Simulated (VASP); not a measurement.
# Cu3Sn (P6_3/mmc) in VASP: single point with r2SCAN

Aim: the single point of Cu3Sn with r2SCAN.

All numbers are computed with VASP 6.6.1; they aren't measurements. Logs are shortened: lines on timing, memory, paths and dates and some standing lists are left out, and cuts for length are marked.

**1. The cell of the first run**

Symmetry: P6_3/mmc, No. 194, hexagonal system. The conventional cell has a = 5.507 Å, b = 5.507 Å, c = 4.273 Å, α = 90.00°, β = 90.00°, γ = 120.00°. Within 3.4 Å of Cu (site symmetry mm2) lie 8 Cu at 2.57 to 2.93 Å and 4 Sn at 2.73 to 2.76 Å. Sn (site symmetry -6m2) has 12 Cu at 2.73 to 2.76 Å within 3.6 Å.

**2. Single point, r2SCAN**

Input file POSCAR:

```
Cu3Sn
1.0
    5.5067939614      0.0000000000      0.0000000000
   -2.7533969807      4.7690234640      0.0000000000
    0.0000000000      0.0000000000      4.2726883800
Cu Sn
6 2
Direct
    0.1557728600      0.8442271400      0.7500000000
    0.3115457200      0.1557728600      0.2500000000
    0.8442271400      0.6884542800      0.2500000000
    0.1557728600      0.3115457200      0.7500000000
    0.6884542800      0.8442271400      0.7500000000
    0.8442271400      0.1557728600      0.2500000000
    0.3333333300      0.6666666700      0.2500000000
    0.6666666700      0.3333333300      0.7500000000
```

Input file INCAR.step1:

```
ALGO = Normal
EDIFF = 1E-5
ENCUT = 660
GGA = PE
GGA_COMPAT = False
ISMEAR = 0
LASPH = True
LCHARG = False
LREAL = False
LWAVE = True
NBANDS = 57
NELM = 120
PREC = Accurate
SIGMA = 0.05
```

Input file INCAR.step2:

```
ALGO = Normal
EDIFF = 1E-6
ENCUT = 660
GGA_COMPAT = False
ISIF = 2
ISMEAR = 0
ISTART = 1
LASPH = True
LCHARG = True
LELF = True
LMIXTAU = True
LREAL = False
LVHAR = True
LWAVE = False
METAGGA = R2SCAN
NBANDS = 57
NELM = 120
PREC = Accurate
SIGMA = 0.05
```

Input file KPOINTS:

```
k-points
0
Gamma
  9 9 8
```

Potentials or basis: VASP PAW PBE potentials, release 64 (Cu, Sn_d).

Run with:

```bash
cat potpaw_PBE.64/Cu/POTCAR potpaw_PBE.64/Sn_d/POTCAR > POTCAR
cp INCAR.step1 INCAR
mpirun -np 1 vasp_std > vasp.out
cp INCAR.step2 INCAR
mpirun -np 1 vasp_std > vasp.out
```

OUTCAR:

```text
EDIFF = 1E-6
   ENCUT = 660
   ISIF = 2
   ISMEAR = 0
   ISTART = 1
   LASPH = True
   LREAL = False
   METAGGA = R2SCAN
   NELM = 120
   PREC = Accurate

 ion  position               nearest neighbor table
   1  0.156  0.844  0.750-   5 2.57   4 2.57   3 2.60   3 2.60   2 2.60   2 2.60   7 2.73   7 2.73
                             8 2.76   8 2.76
   2  0.312  0.156  0.250-   6 2.57   3 2.57   4 2.60   4 2.60   1 2.60   1 2.60   8 2.73   8 2.73
                             7 2.76   7 2.76
   3  0.844  0.688  0.250-   2 2.57   6 2.57   5 2.60   1 2.60   1 2.60   5 2.60   8 2.73   8 2.73
                             7 2.76   7 2.76
   4  0.156  0.312  0.750-   1 2.57   5 2.57   2 2.60   6 2.60   2 2.60   6 2.60   7 2.73   7 2.73
                             8 2.76   8 2.76
   5  0.688  0.844  0.750-   1 2.57   4 2.57   3 2.60   3 2.60   6 2.60   6 2.60   7 2.73   7 2.73
                             8 2.76   8 2.76
   6  0.844  0.156  0.250-   2 2.57   3 2.57   4 2.60   4 2.60   5 2.60   5 2.60   8 2.73   8 2.73
                             7 2.76   7 2.76
   7  0.333  0.667  0.250-   1 2.73   1 2.73   5 2.73   5 2.73   4 2.73   4 2.73   3 2.76   2 2.76
                             6 2.76   6 2.76   3 2.76   2 2.76
   8  0.667  0.333  0.750-   6 2.73   6 2.73   2 2.73   2 2.73   3 2.73   3 2.73   4 2.76   5 2.76
                             1 2.76   1 2.76   4 2.76   5 2.76

  LATTYP: Found a hexagonal cell.
 ALAT       =     5.5067939614
 C/A-ratio  =     0.7758939975

  Lattice vectors:

 A1 = (   5.5067939614,   0.0000000000,   0.0000000000)
 A2 = (  -2.7533969807,   4.7690234640,   0.0000000000)
 A3 = (   0.0000000000,   0.0000000000,   4.2726883800)

Analysis of symmetry for initial positions (statically):
=====================================================================
 Subroutine PRICEL returns:
 Original cell was already a primitive cell.

 Routine SETGRP: Setting up the symmetry group for a
 hexagonal supercell.

 Subroutine GETGRP returns: Found 24 space group operations
 (whereof 12 operations were pure point group operations)
 out of a pool of 24 trial point group operations.

The static configuration has the point symmetry D_3d.
 The point group associated with its full space group is D_6h.

Analysis of symmetry for dynamics (positions and initial velocities):
=====================================================================
 Subroutine PRICEL returns:
 Original cell was already a primitive cell.

 Routine SETGRP: Setting up the symmetry group for a
 hexagonal supercell.

 Subroutine GETGRP returns: Found 24 space group operations
 (whereof 12 operations were pure point group operations)
 out of a pool of 24 trial point group operations.

The dynamic configuration has the point symmetry D_3d.
 The point group associated with its full space group is D_6h.

 Subroutine INISYM returns: Found 24 space group operations
 (whereof 12 operations are pure point group operations),
 and found     1 'primitive' translations

----------------------------------------------------------------------------------------

                                     Primitive cell

  volume of cell :     112.2095

  direct lattice vectors                    reciprocal lattice vectors
     5.506793961  0.000000000  0.000000000     0.181593865  0.104843267  0.000000000
    -2.753396981  4.769023464  0.000000000     0.000000000  0.209686534  0.000000000
     0.000000000  0.000000000  4.272688380     0.000000000  0.000000000  0.234044684

  length of vectors
     5.506793961  5.506793961  4.272688380     0.209686534  0.209686534  0.234044684

  position of ions in fractional coordinates (direct lattice)
     0.155772860  0.844227140  0.750000000
     0.311545720  0.155772860  0.250000000
     0.844227140  0.688454280  0.250000000
     0.155772860  0.311545720  0.750000000
     0.688454280  0.844227140  0.750000000
     0.844227140  0.155772860  0.250000000
     0.333333330  0.666666670  0.250000000
     0.666666670  0.333333330  0.750000000

  ion indices of the primitive-cell ions
   primitive index   ion index
                 1           1
                 2           2
                 3           3
                 4           4
                 5           5
                 6           6
                 7           7
                 8           8

----------------------------------------------------------------------------------------

 KPOINTS: k-points

Automatic generation of k-mesh.
 Grid dimensions read from file:
 generate k-points for:    9    9    8

 Generating k-lattice:

  Cartesian coordinates                     Fractional coordinates (reciprocal lattice)
     0.020177096  0.011649252  0.000000000     0.111111111  0.000000000  0.000000000
     0.000000000  0.023298504  0.000000000     0.000000000  0.111111111  0.000000000
     0.000000000  0.000000000  0.029255585     0.000000000  0.000000000  0.125000000

  Length of vectors
     0.023298504  0.023298504  0.029255585

  Shift w.r.t. Gamma in fractional coordinates (k-lattice)
     0.000000000  0.000000000  0.000000000

 Subroutine IBZKPT returns following result:
 ===========================================

 Found     60 irreducible k-points:

 Following reciprocal coordinates:
            Coordinates               Weight
  0.000000  0.000000  0.000000      1.000000
  0.111111  0.000000  0.000000      6.000000
  0.222222  0.000000  0.000000      6.000000
  0.333333  0.000000  0.000000      6.000000
  0.444444  0.000000  0.000000      6.000000
  0.111111  0.111111  0.000000      6.000000
[... 16 lines left out ...]
  0.333333  0.222222  0.125000     24.000000
  0.333333  0.333333  0.125000      4.000000
 [... further k-points ...]
   k-points           NKPTS =     60   k-points in BZ     NKDIM =     60   number of bands    NBANDS=     57
   number of dos      NEDOS =    301   number of ions     NIONS =      8
   total plane-waves  NPLWV =  82944
   dimension x,y,z NGX =    48 NGY =   48 NGZ =   36
   dimension x,y,z NGXF=    96 NGYF=   96 NGZF=   72
   ions per type =               6   2
   NGX,Y,Z   is equivalent  to a cutoff of  14.49, 14.49, 14.01 a.u.
   NGXF,Y,Z  is equivalent  to a cutoff of  28.98, 28.98, 28.01 a.u.
 SYSTEM =  unknown system
   PREC   = accura    normal or accurate (medium, high low for compatibility)
   ISTART =      1    job   : 0-new  1-cont  2-samecut
   ICHARG =      0    charge: 1-file 2-atom 10-const
   ISPIN  =      1    spin polarized calculation?
   LNONCOLLINEAR =      F non collinear calculations
   LSORBIT =      F    spin-orbit coupling
   LASPH  =      T    aspherical Exc in radial PAW
   ENCUT  =  660.0 eV  48.51 Ry    6.96 a.u.  11.54 11.54  8.95*2*pi/ulx,y,z
   NELM   =    120;   NELMIN=  2; NELMDL=  0     # of ELM steps
   EDIFF  = 0.1E-05   stopping-criterion for ELM
   LREAL  =      F    real-space projection
   EDIFFG = 0.1E-04   stopping-criterion for IOM
   NSW    =      0    number of steps for IOM
   IBRION =     -1    ionic relax: 0-MD 1-quasi-New 2-CG
   NFREE  =      0    steps in history (QN), initial steepest desc. (CG)
   ISIF   =      2    stress and relaxation
   ISYM   =      2    0-nonsym 1-usesym 2-fastsym
   POTIM  = 0.5000    time-step for ionic-motion
   TEBEG  =    0.0;   TEEND  =   0.0 temperature during run
   PSTRESS=    0.0 pullay stress
   NELECT =      94.0000    total number of electrons
   NUPDOWN=      -1.0000    fix difference up-down
   EMIN   =  10.00;   EMAX   =-10.00  energy-range for DOS
   EFERMI =   0.00;   METHOD = LEGACY
   ISMEAR =     0;   SIGMA  =   0.05  broadening in eV -4-tet -1-fermi 0-gaus
   EFERMI_NEDOS =   21; number of points for ismear=-14 and -15
   IALGO  =     38    algorithm
   IMIX   =      4    mixing-type and parameters
     AMIX     =   0.40;   BMIX     =  1.00
     AMIX_MAG =   1.60;   BMIX_MAG =  1.00
  volume/ion in A,a.u.               =      14.03        94.65
  Fermi-wavevector in a.u.,A,eV,Ry     =   1.543267  2.916351 32.404611  2.381672
  Thomas-Fermi vector in A             =   2.648954
   LORBIT       =      0    0 simple, 1 ext, 2 COOP (PROOUT), +10 PAW based schemes
   METAGGA = R2SCAN    functional components
   LHFCALC =     F    Hartree Fock is set to
   AEXX    =    0.0000 exact exchange contribution
   IVDW    =     0    specifies the selected vdW correction
   LEPSILON=     F    determine dielectric tensor
   LRPA    =     F    only Hartree local field effects (RPA)
 non-spin polarized calculation
 Gauss-broadening in eV      SIGMA  =   0.05
  energy-cutoff  :      660.00
  volume of cell :      112.21
 maximum number of plane-waves:      4344
 NGX is ok and might be reduce to    48
   NGX = 23   NGY = 23   NGZ = 17

 number of electron      93.9999955 magnetization

 Free energy of the ion-electron system (eV)
  ---------------------------------------------------
  ext. energy  EPLUGINS =         0.00000000
  ---------------------------------------------------
  free energy    TOTEN  =      -114.28199542 eV

  energy without entropy =     -114.28046461  energy(sigma->0) =     -114.28123002

 E-fermi :   9.2178     XC(G=0): -13.4282

 val. band max:        9.1752939208   @ k =   0.3333   0.1111   0.3750
 cond. band min:       9.2529117160   @ k =   0.3333   0.1111   0.0000
 fundamental gap:      0.0776177952
 Fermi energy:         9.2177874056

 k-point     1 :       0.0000    0.0000    0.0000
  band No.  band energies     occupation
      1     -13.0674      2.00000
      2     -13.0557      2.00000
      3     -13.0557      2.00000
      4     -13.0476      2.00000
      5     -13.0476      2.00000
      6     -13.0409      2.00000
[... 49 lines left out ...]
     56      15.3399      0.00000
     57      16.8638      0.00000

 k-point     2 :       0.1111    0.0000    0.0000
  band No.  band energies     occupation
      1     -13.0665      2.00000
      2     -13.0562      2.00000
      3     -13.0546      2.00000
      4     -13.0498      2.00000
      5     -13.0495      2.00000
      6     -13.0392      2.00000
[... 49 lines left out ...]
     56      16.0476      0.00000
     57      17.0864      0.00000
[... 1258 lines left out ...]
     56      15.5636      0.00000
     57      15.7598      0.00000

 k-point    24 :       0.3333    0.3333    0.1250
  band No.  band energies     occupation
      1     -13.0614      2.00000
      2     -13.0613      2.00000
      3     -13.0491      2.00000
      4     -13.0491      2.00000
      5     -13.0356      2.00000
      6     -13.0356      2.00000
[... 49 lines left out ...]
     56      16.1633      0.00000
     57      16.1837      0.00000

 [... further k-points ...]
[... 5 lines left out ...]
  --------------------------------------------------------------------------------------
  -------------------------------------------------------------------------------------
  Total        0.3607039      0.3607039      0.3932811      0.0000000     -0.0000000      0.0000000
  in kB        5.1502922      5.1502922      5.6154453      0.0000000     -0.0000000      0.0000000
  external PRESSURE =       5.3053432 kB  Pullay stress =       0.0000000 kB

 VOLUME and BASIS-vectors are now :
 -----------------------------------------------------------------------------
  energy-cutoff  :      660.00
  volume of cell :      112.21
      direct lattice vectors                 reciprocal lattice vectors
     5.506793961  0.000000000  0.000000000     0.181593865  0.104843267  0.000000000
    -2.753396981  4.769023464  0.000000000     0.000000000  0.209686534  0.000000000
     0.000000000  0.000000000  4.272688380     0.000000000  0.000000000  0.234044684

 POSITION                                       TOTAL-FORCE (eV/Angst)
 -----------------------------------------------------------------------------------
     -1.46668      4.02614      3.20452        -0.010279      0.005934      0.000000
      1.28671      0.74288      1.06817        -0.010279     -0.005934     -0.000000
      2.75340      3.28325      1.06817        -0.000000      0.011869     -0.000000
      0.00000      1.48577      3.20452        -0.000000     -0.011869      0.000000
      1.46668      4.02614      3.20452         0.010279      0.005934      0.000000
      4.22008      0.74288      1.06817         0.010279     -0.005934     -0.000000
     -0.00000      3.17935      1.06817        -0.000000     -0.000000      0.000000
      2.75340      1.58967      3.20452        -0.000000     -0.000000      0.000000
 -----------------------------------------------------------------------------------
    total drift:                               -0.000008      0.000005     -0.000000

  FREE ENERGIE OF THE ION-ELECTRON SYSTEM (eV)
  ---------------------------------------------------
  free  energy   TOTEN  =      -114.2819954235 eV

  energy  without entropy=     -114.2804646066  energy(sigma->0) =     -114.28123002
```

Run time: 23 min. Hardware: 1 thread of Intel Xeon 6975P-C, shared host; peak memory 0.58 GiB.

What came out:

* Free energy: -114.2820 eV
* Pressure: 0.5 GPa
* Largest force: 0.012 eV/Å
* Band gap on the k mesh: zero (band 47 reaches 10.53 eV, above the bottom of band 48 at 7.47 eV)

Forces in eV/Å, atoms in the order of the input:
```
Cu  -0.010  0.006  0.000
Cu  -0.010 -0.006  0.000
Cu   0.000  0.012  0.000
Cu   0.000 -0.012  0.000
Cu   0.010  0.006  0.000
Cu   0.010 -0.006  0.000
Sn   0.000  0.000  0.000
Sn   0.000  0.000  0.000
```

Caveat: the PAW data sets were made with another functional, which shifts forces and pressure a little; spin-orbit coupling is left out, which moves the levels of the heavy elements.
